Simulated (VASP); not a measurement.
# PtS2N in VASP: a series of runs

One slab, PtS2N, is run at these levels: PBE+D3(BJ); tasks: single point.

All numbers are computed with VASP 6.6.1; they aren't measurements. Logs are shortened: lines on timing, memory, paths and dates and some standing lists are left out, and cuts for length are marked.

## 1. The structure

The cell holds a slab with vacuum, 4 atoms: a = 3.541 Å, b = 3.541 Å, c = 19.484 Å, α = 90.00°, β = 90.00°, γ = 120.00°.

## 2. Single point, PBE+D3(BJ), collinear spin, typed start

The input, INCAR:

```
  ALGO = Normal
  DIPOL = 0.5 0.5 0.302
  EDIFF = 1E-6
  ENCUT = 520
  GGA = PE
  IDIPOL = 3
  ISIF = 2
  ISMEAR = 0
  ISPIN = 2
  IVDW = 12
  LASPH = True
  LCHARG = True
  LDIPOL = True
  LELF = True
  LMAXMIX = 4
  LORBIT = 11
  LREAL = False
  LVACPOTAV = True
  LVHAR = True
  LWAVE = False
  MAGMOM = 0 0 0 3
  NBANDS = 26
  NELM = 150
  PREC = Accurate
  SIGMA = 0.05
```

The input, KPOINTS:

```
k-points
0
Gamma
  9 9 1
```

The input, POSCAR:

```
PtS2N
1.0
    3.5414392908      0.0000000000      0.0000000000
   -1.7707196454      3.0669763918      0.0000000000
    0.0000000000      0.0000000000     19.4835763951
S Pt N
2 1 1
Direct
    0.6666666667      0.3333333333      0.2053011172
    0.3333333333      0.6666666667      0.3327713693
    0.0000000000      0.0000000000      0.2690362432
    1.2222222222     -0.2222222222      0.4025737491
```

Potentials or basis: VASP PAW PBE potentials, release 64 (S, Pt, N).

Run with:

```console
$ cat potpaw_PBE.64/S/POTCAR potpaw_PBE.64/Pt/POTCAR potpaw_PBE.64/N/POTCAR > POTCAR
$ mpirun -np 1 vasp_std > vasp.out
```

OUTCAR:

```text
EDIFF = 1E-6
   ENCUT = 520
   GGA = PE
   ISIF = 2
   ISMEAR = 0
   ISPIN = 2
   IVDW = 12
   LASPH = True
   LORBIT = 11
   LREAL = False
   NELM = 150
   PREC = Accurate
 IVDW          = 12

 ion  position               nearest neighbor table
   1  0.667  0.333  0.205-   3 2.39   3 2.39   3 2.39
   2  0.333  0.667  0.333-   4 1.52   3 2.39   3 2.39   3 2.39
   3  0.000  0.000  0.269-   1 2.39   1 2.39   1 2.39   2 2.39   2 2.39   2 2.39
   4  0.222  0.778  0.403-   2 1.52

  LATTYP: Found a hexagonal cell.
 ALAT       =     3.5414392908
 C/A-ratio  =     5.5015983038

  Lattice vectors:

 A1 = (   3.5414392908,   0.0000000000,   0.0000000000)
 A2 = (  -1.7707196454,   3.0669763918,   0.0000000000)
 A3 = (   0.0000000000,   0.0000000000,  19.4835763951)

Analysis of symmetry for initial positions (statically):
=====================================================================
 Subroutine PRICEL returns:
 Original cell was already a primitive cell.

 Routine SETGRP: Setting up the symmetry group for a
 hexagonal supercell.

 Subroutine GETGRP returns: Found  2 space group operations
 (whereof  2 operations were pure point group operations)
 out of a pool of 24 trial point group operations.

The static configuration has the point symmetry C_1h.

Analysis of symmetry for dynamics (positions and initial velocities):
=====================================================================
 Subroutine PRICEL returns:
 Original cell was already a primitive cell.

 Routine SETGRP: Setting up the symmetry group for a
 hexagonal supercell.

 Subroutine GETGRP returns: Found  2 space group operations
 (whereof  2 operations were pure point group operations)
 out of a pool of 24 trial point group operations.

The dynamic configuration has the point symmetry C_1h.

Analysis of structural, dynamic, and magnetic symmetry:
=====================================================================
 Subroutine PRICEL returns:
 Original cell was already a primitive cell.

 Routine SETGRP: Setting up the symmetry group for a
 hexagonal supercell.

 Subroutine GETGRP returns: Found  2 space group operations
 (whereof  2 operations were pure point group operations)
 out of a pool of 24 trial point group operations.

The overall configuration has the point symmetry C_1h.

 Subroutine INISYM returns: Found  2 space group operations
 (whereof  2 operations are pure point group operations),
 and found     1 'primitive' translations

----------------------------------------------------------------------------------------

                                     Primitive cell

  volume of cell :     211.6211

  direct lattice vectors                    reciprocal lattice vectors
     3.541439291  0.000000000  0.000000000     0.282371069  0.163027013  0.000000000
    -1.770719645  3.066976392  0.000000000     0.000000000  0.326054026  0.000000000
     0.000000000  0.000000000 19.483576395     0.000000000  0.000000000  0.051325279

  length of vectors
     3.541439291  3.541439291 19.483576395     0.326054026  0.326054026  0.051325279

  position of ions in fractional coordinates (direct lattice)
     0.666666667  0.333333333  0.205301117
     0.333333333  0.666666667  0.332771369
     0.000000000  0.000000000  0.269036243
     0.222222222  0.777777778  0.402573749

  ion indices of the primitive-cell ions
   primitive index   ion index
                 1           1
                 2           2
                 3           3
                 4           4

----------------------------------------------------------------------------------------

 KPOINTS: k-points

Automatic generation of k-mesh.
 Grid dimensions read from file:
 generate k-points for:    9    9    1

 Generating k-lattice:

  Cartesian coordinates                     Fractional coordinates (reciprocal lattice)
     0.031374563  0.018114113  0.000000000     0.111111111 -0.000000000  0.000000000
     0.000000000  0.036228225  0.000000000     0.000000000  0.111111111  0.000000000
     0.000000000  0.000000000  0.051325279     0.000000000  0.000000000  1.000000000

  Length of vectors
     0.036228225  0.036228225  0.051325279

  Shift w.r.t. Gamma in fractional coordinates (k-lattice)
     0.000000000  0.000000000  0.000000000

 Subroutine IBZKPT returns following result:
 ===========================================

 Found     25 irreducible k-points:

 Following reciprocal coordinates:
            Coordinates               Weight
  0.000000  0.000000  0.000000      1.000000
  0.111111 -0.000000  0.000000      4.000000
 -0.111111  0.111111  0.000000      2.000000
  0.222222 -0.000000  0.000000      4.000000
 -0.222222  0.222222  0.000000      2.000000
  0.333333  0.000000  0.000000      4.000000
[... 16 lines left out ...]
 -0.222222 -0.444444  0.000000      4.000000
  0.444444  0.333333  0.000000      4.000000
   k-points           NKPTS =     25   k-points in BZ     NKDIM =     25   number of bands    NBANDS=     26
   number of dos      NEDOS =    301   number of ions     NIONS =      4
   total plane-waves  NPLWV = 117600
   dimension x,y,z NGX =    28 NGY =   28 NGZ =  150
   dimension x,y,z NGXF=    56 NGYF=   56 NGZF=  300
   ions per type =               2   1   1
   NGX,Y,Z   is equivalent  to a cutoff of  13.14, 13.14, 12.80 a.u.
   NGXF,Y,Z  is equivalent  to a cutoff of  26.29, 26.29, 25.60 a.u.
 SYSTEM =  unknown system
   PREC   = accura    normal or accurate (medium, high low for compatibility)
   ISTART =      0    job   : 0-new  1-cont  2-samecut
   ICHARG =      2    charge: 1-file 2-atom 10-const
   ISPIN  =      2    spin polarized calculation?
   LNONCOLLINEAR =      F non collinear calculations
   LSORBIT =      F    spin-orbit coupling
   LASPH  =      T    aspherical Exc in radial PAW
   ENCUT  =  520.0 eV  38.22 Ry    6.18 a.u.   6.58  6.58 36.23*2*pi/ulx,y,z
   NELM   =    150;   NELMIN=  2; NELMDL= -5     # of ELM steps
   EDIFF  = 0.1E-05   stopping-criterion for ELM
   LREAL  =      F    real-space projection
   EDIFFG = 0.1E-04   stopping-criterion for IOM
   NSW    =      0    number of steps for IOM
   IBRION =     -1    ionic relax: 0-MD 1-quasi-New 2-CG
   NFREE  =      0    steps in history (QN), initial steepest desc. (CG)
   ISIF   =      2    stress and relaxation
   ISYM   =      2    0-nonsym 1-usesym 2-fastsym
   POTIM  = 0.5000    time-step for ionic-motion
   TEBEG  =    0.0;   TEEND  =   0.0 temperature during run
   PSTRESS=    0.0 pullay stress
   NELECT =      27.0000    total number of electrons
   NUPDOWN=      -1.0000    fix difference up-down
   EMIN   =  10.00;   EMAX   =-10.00  energy-range for DOS
   EFERMI =   0.00;   METHOD = LEGACY
   ISMEAR =     0;   SIGMA  =   0.05  broadening in eV -4-tet -1-fermi 0-gaus
   EFERMI_NEDOS =   21; number of points for ismear=-14 and -15
   IALGO  =     38    algorithm
   IMIX   =      4    mixing-type and parameters
     AMIX     =   0.40;   BMIX     =  1.00
     AMIX_MAG =   1.60;   BMIX_MAG =  1.00
  volume/ion in A,a.u.               =      52.91       357.02
  Fermi-wavevector in a.u.,A,eV,Ry     =   0.824157  1.557430  9.241543  0.679234
  Thomas-Fermi vector in A             =   1.935792
   LORBIT       =     11    0 simple, 1 ext, 2 COOP (PROOUT), +10 PAW based schemes
   GGA     = PE    functional components
   LHFCALC =     F    Hartree Fock is set to
   AEXX    =    0.0000 exact exchange contribution
   IVDW    =    12    specifies the selected vdW correction
   LEPSILON=     F    determine dielectric tensor
   LRPA    =     F    only Hartree local field effects (RPA)
 spin polarized calculation
 Gauss-broadening in eV      SIGMA  =   0.05
  energy-cutoff  :      520.00
  volume of cell :      211.62
 maximum number of plane-waves:      5763
   NGX = 13   NGY = 13   NGZ = 73

 dipolmoment           0.000000      0.000000     -0.000012 electrons x Angstroem

 number of electron      26.9999999 magnetization       0.9999818

 dipolmoment           0.000000      0.000000      0.119311 electrons x Angstroem

 Free energy of the ion-electron system (eV)
  ---------------------------------------------------
  ext. energy  EPLUGINS =         0.00000000
  ---------------------------------------------------
  free energy    TOTEN  =       -20.40888625 eV

  energy without entropy =      -20.40825915  energy(sigma->0) =      -20.40857270

 E-fermi :  -2.7022     XC(G=0):  -3.7938

 val. band max:       -2.7157900009   @ k =   0.4444   0.4444   0.0000
 cond. band min:      -2.6206319268   @ k =  -0.4444   0.3333   0.0000
 fundamental gap:      0.0951580740
 Fermi energy:        -2.7022115933

 spin component 1

 k-point     1 :       0.0000    0.0000    0.0000
  band No.  band energies     occupation
      1     -21.3119      1.00000
      2     -17.1474      1.00000
      3     -14.0087      1.00000
      4      -9.6265      1.00000
      5      -9.5258      1.00000
      6      -8.3921      1.00000
[... 17 lines left out ...]
     24       5.3531      0.00000
     25       6.0050      0.00000

 k-point     2 :       0.1111   -0.0000    0.0000
  band No.  band energies     occupation
      1     -21.2662      1.00000
      2     -17.0277      1.00000
      3     -14.0712      1.00000
      4      -9.5780      1.00000
      5      -9.4729      1.00000
      6      -8.2702      1.00000
[... 17 lines left out ...]
     24       5.7888      0.00000
     25       6.2434      0.00000
[... 586 lines left out ...]
     24       7.7189      0.00000
     25       7.8335      0.00000

 k-point    24 :       0.4444    0.3333    0.0000
  band No.  band energies     occupation
      1     -20.8634      1.00000
      2     -15.9091      1.00000
      3     -14.2986      1.00000
      4     -10.0614      1.00000
      5      -9.3045      1.00000
      6      -8.7743      1.00000
[... 17 lines left out ...]
     24       7.5566      0.00000
     25       7.8743      0.00000

 [... further k-points ...]

 spin component 2

 k-point     1 :       0.0000    0.0000    0.0000
  band No.  band energies     occupation
      1     -20.9482      1.00000
      2     -16.9162      1.00000
      3     -13.6495      1.00000
      4      -9.4482      1.00000
      5      -9.4377      1.00000
      6      -8.1692      1.00000
[... 17 lines left out ...]
     24       5.4678      0.00000
     25       6.0834      0.00000

 k-point     2 :       0.1111   -0.0000    0.0000
  band No.  band energies     occupation
      1     -20.8983      1.00000
      2     -16.8006      1.00000
      3     -13.7128      1.00000
      4      -9.4290      1.00000
      5      -9.3490      1.00000
      6      -8.0430      1.00000
[... 17 lines left out ...]
     24       5.8778      0.00000
     25       6.3460      0.00000
[... 586 lines left out ...]
     24       7.8391      0.00000
     25       7.9671      0.00000

 k-point    24 :       0.4444    0.3333    0.0000
  band No.  band energies     occupation
      1     -20.4627      1.00000
      2     -15.7132      1.00000
      3     -13.9390      1.00000
      4      -9.8155      1.00000
      5      -9.1856      1.00000
      6      -8.6410      1.00000
[... 17 lines left out ...]
     24       7.6859      0.00000
     25       7.9914      0.00000

 [... further k-points ...]

 [bands above 25 left out]

------------------------ aborting loop because EDIFF is reached ----------------------------------------

 Edisp (eV)   -1.02576

 E8    (eV) :    -0.4222

  FORCE on cell =-STRESS in cart. coord.  units (eV):
  Direction    XX          YY          ZZ          XY          YZ          ZX
  --------------------------------------------------------------------------------------
  -------------------------------------------------------------------------------------
  Total       1.75079     2.32573     1.12598     0.49792    -0.24818     0.42985
  in kB      13.25518    17.60806     8.52474     3.76970    -1.87894     3.25441
  external pressure =       13.13 kB  Pullay stress =        0.00 kB

 VOLUME and BASIS-vectors are now :
 -----------------------------------------------------------------------------
  energy-cutoff  :      520.00
  volume of cell :      211.62
      direct lattice vectors                 reciprocal lattice vectors
     3.541439291  0.000000000  0.000000000     0.282371069  0.163027013  0.000000000
    -1.770719645  3.066976392  0.000000000     0.000000000  0.326054026  0.000000000
     0.000000000  0.000000000 19.483576395     0.000000000  0.000000000  0.051325279

 POSITION                                       TOTAL-FORCE (eV/Angst)
 -----------------------------------------------------------------------------------
      1.77072      1.02233      4.00000         0.078623     -0.045393     -0.514568
     -0.00000      2.04465      6.48358        -0.382361      0.220756     -0.084164
      0.00000      0.00000      5.24179        -0.081419      0.047007      0.353576
     -0.59024      2.38543      7.84358         0.385157     -0.222371      0.245156
 -----------------------------------------------------------------------------------
    total drift:                               -0.000056      0.000032     -0.000277

  FREE ENERGIE OF THE ION-ELECTRON SYSTEM (eV)
  ---------------------------------------------------
  free  energy   TOTEN  =       -21.4346428914 eV

  energy  without entropy=      -21.4340157858  energy(sigma->0) =      -21.43432934

 vacuum level on the upper side and lower side of the slab         4.801         2.812

 total charge

# of ion       s       p       d       tot
------------------------------------------
    1        1.363   2.279   0.000   3.642
    2        1.331   2.328   0.000   3.660
    3        0.699   0.728   8.077   9.504
    4        1.348   2.257   0.000   3.605
--------------------------------------------------
tot          4.742   7.592   8.077  20.411

 magnetization (x)

# of ion       s       p       d       tot
------------------------------------------
    1        0.005   0.134   0.000   0.139
    2        0.001  -0.018   0.000  -0.017
    3        0.016   0.033   0.096   0.144
    4        0.010   0.420   0.000   0.431
--------------------------------------------------
tot          0.032   0.569   0.096   0.697
```

Wall time 4.6 min (1 thread of Intel Xeon 6975P-C (Granite Rapids), shared host); peak memory 0.55 GiB.

Results:

```yaml
Free_energy: -21.4346 eV
Largest_force: 0.523 eV/Å
Band_gap_on_the_k_mesh: none (metal or under the smearing width)
Net_moment: 1.00 μB per cell
Site_moments: S +0.14, -0.02; Pt +0.14; N +0.43 μB
Valence_electrons_inside_the_program's_atomic_spheres: S 3.64, 3.66; Pt 9.50; N 3.60
Dispersion_energy_per_atom: -0.256 eV
Work_function_of_the_upper_face: 7.50 eV
Work_function_of_the_lower_face: 5.51 eV
```

Forces on the atoms (eV/Å):
```
S    0.079 -0.045 -0.515
S   -0.382  0.221 -0.084
Pt  -0.081  0.047  0.354
N    0.385 -0.222  0.245
```

Caveat: the cell's inner coordinates are idealised or old, which leaves forces on the atoms.

## 3. Single point, PBE+D3(BJ), collinear spin, typed start

The input, INCAR:

```
PREC = Accurate
ENCUT = 520
EDIFF = 1E-6
ISMEAR = 0
SIGMA = 0.05
LREAL = F
LASPH = T
NELM = 150
ALGO = Normal
ISIF = 2
LWAVE = F
LCHARG = T
ISPIN = 2
MAGMOM = 0 0 0 3
LORBIT = 11
LMAXMIX = 4
LDIPOL = T
IDIPOL = 3
DIPOL = 0.5 0.5 0.330
GGA = PE
IVDW = 12
LELF = T
LVHAR = T
LVACPOTAV = T
NBANDS = 26
```

The input, KPOINTS:

```
Automatic mesh
0
Gamma
  9 9 1
```

Changes to POSCAR since step 2:

```diff
@@ -11,2 +11,2 @@
     0.0000000000      0.0000000000      0.2690362432
-    1.2222222222     -0.2222222222      0.4025737491
+    0.6666666667      0.3333333333      0.5129230996
```

Potentials or basis: VASP PAW PBE potentials, release 64 (S, Pt, N).

Run with:

```console
$ cat potpaw_PBE.64/S/POTCAR potpaw_PBE.64/Pt/POTCAR potpaw_PBE.64/N/POTCAR > POTCAR
$ mpirun -np 1 vasp_std > vasp.out
```

Run time: 2 min. Hardware: 1 thread of Intel Xeon 6975P-C (Granite Rapids), shared host; peak memory 0.48 GiB.

Results (log left out):

```yaml
Free_energy: -19.4813 eV
Largest_force: 0.059 eV/Å
Band_gap_on_the_k_mesh: 1.51 eV, indirect (least direct gap 1.82 eV)
Net_moment: 3.00 μB per cell
Site_moments: S +0.00, +0.01; Pt +0.00; N +1.95 μB
Valence_electrons_inside_the_program's_atomic_spheres: S 3.64; Pt 9.44; N 3.27
Dispersion_energy_per_atom: -0.225 eV
Ionisation_potential_of_the_upper_face: 6.51 eV
```

Forces in eV/Å, atoms in the order of the input:
```
S    0.000  0.000  0.038
S    0.000  0.000 -0.005
Pt   0.000  0.000  0.026
N    0.000  0.000 -0.059
```

Levels at points of the mesh, in eV from the valence-band top:
Spin up:
```
           k point  band 13  band 14  band 15  band 16  band 17  band 18
(0.00, 0.00, 0.00)    -0.62    -0.22    -0.22     3.26     3.26     5.53
```
Spin down:
| k point | band 10 | band 11 | band 12 | band 13 | band 14 | band 15 |
| --- | --- | --- | --- | --- | --- | --- |
| (0.00, 0.00, 0.00) | -0.70 | -0.22 | -0.22 | 1.99 | 3.22 | 3.22 |

Caveat: spin-orbit coupling is left out, which moves the levels of the heavy elements; the cell's inner coordinates are idealised or old, which leaves forces on the atoms.
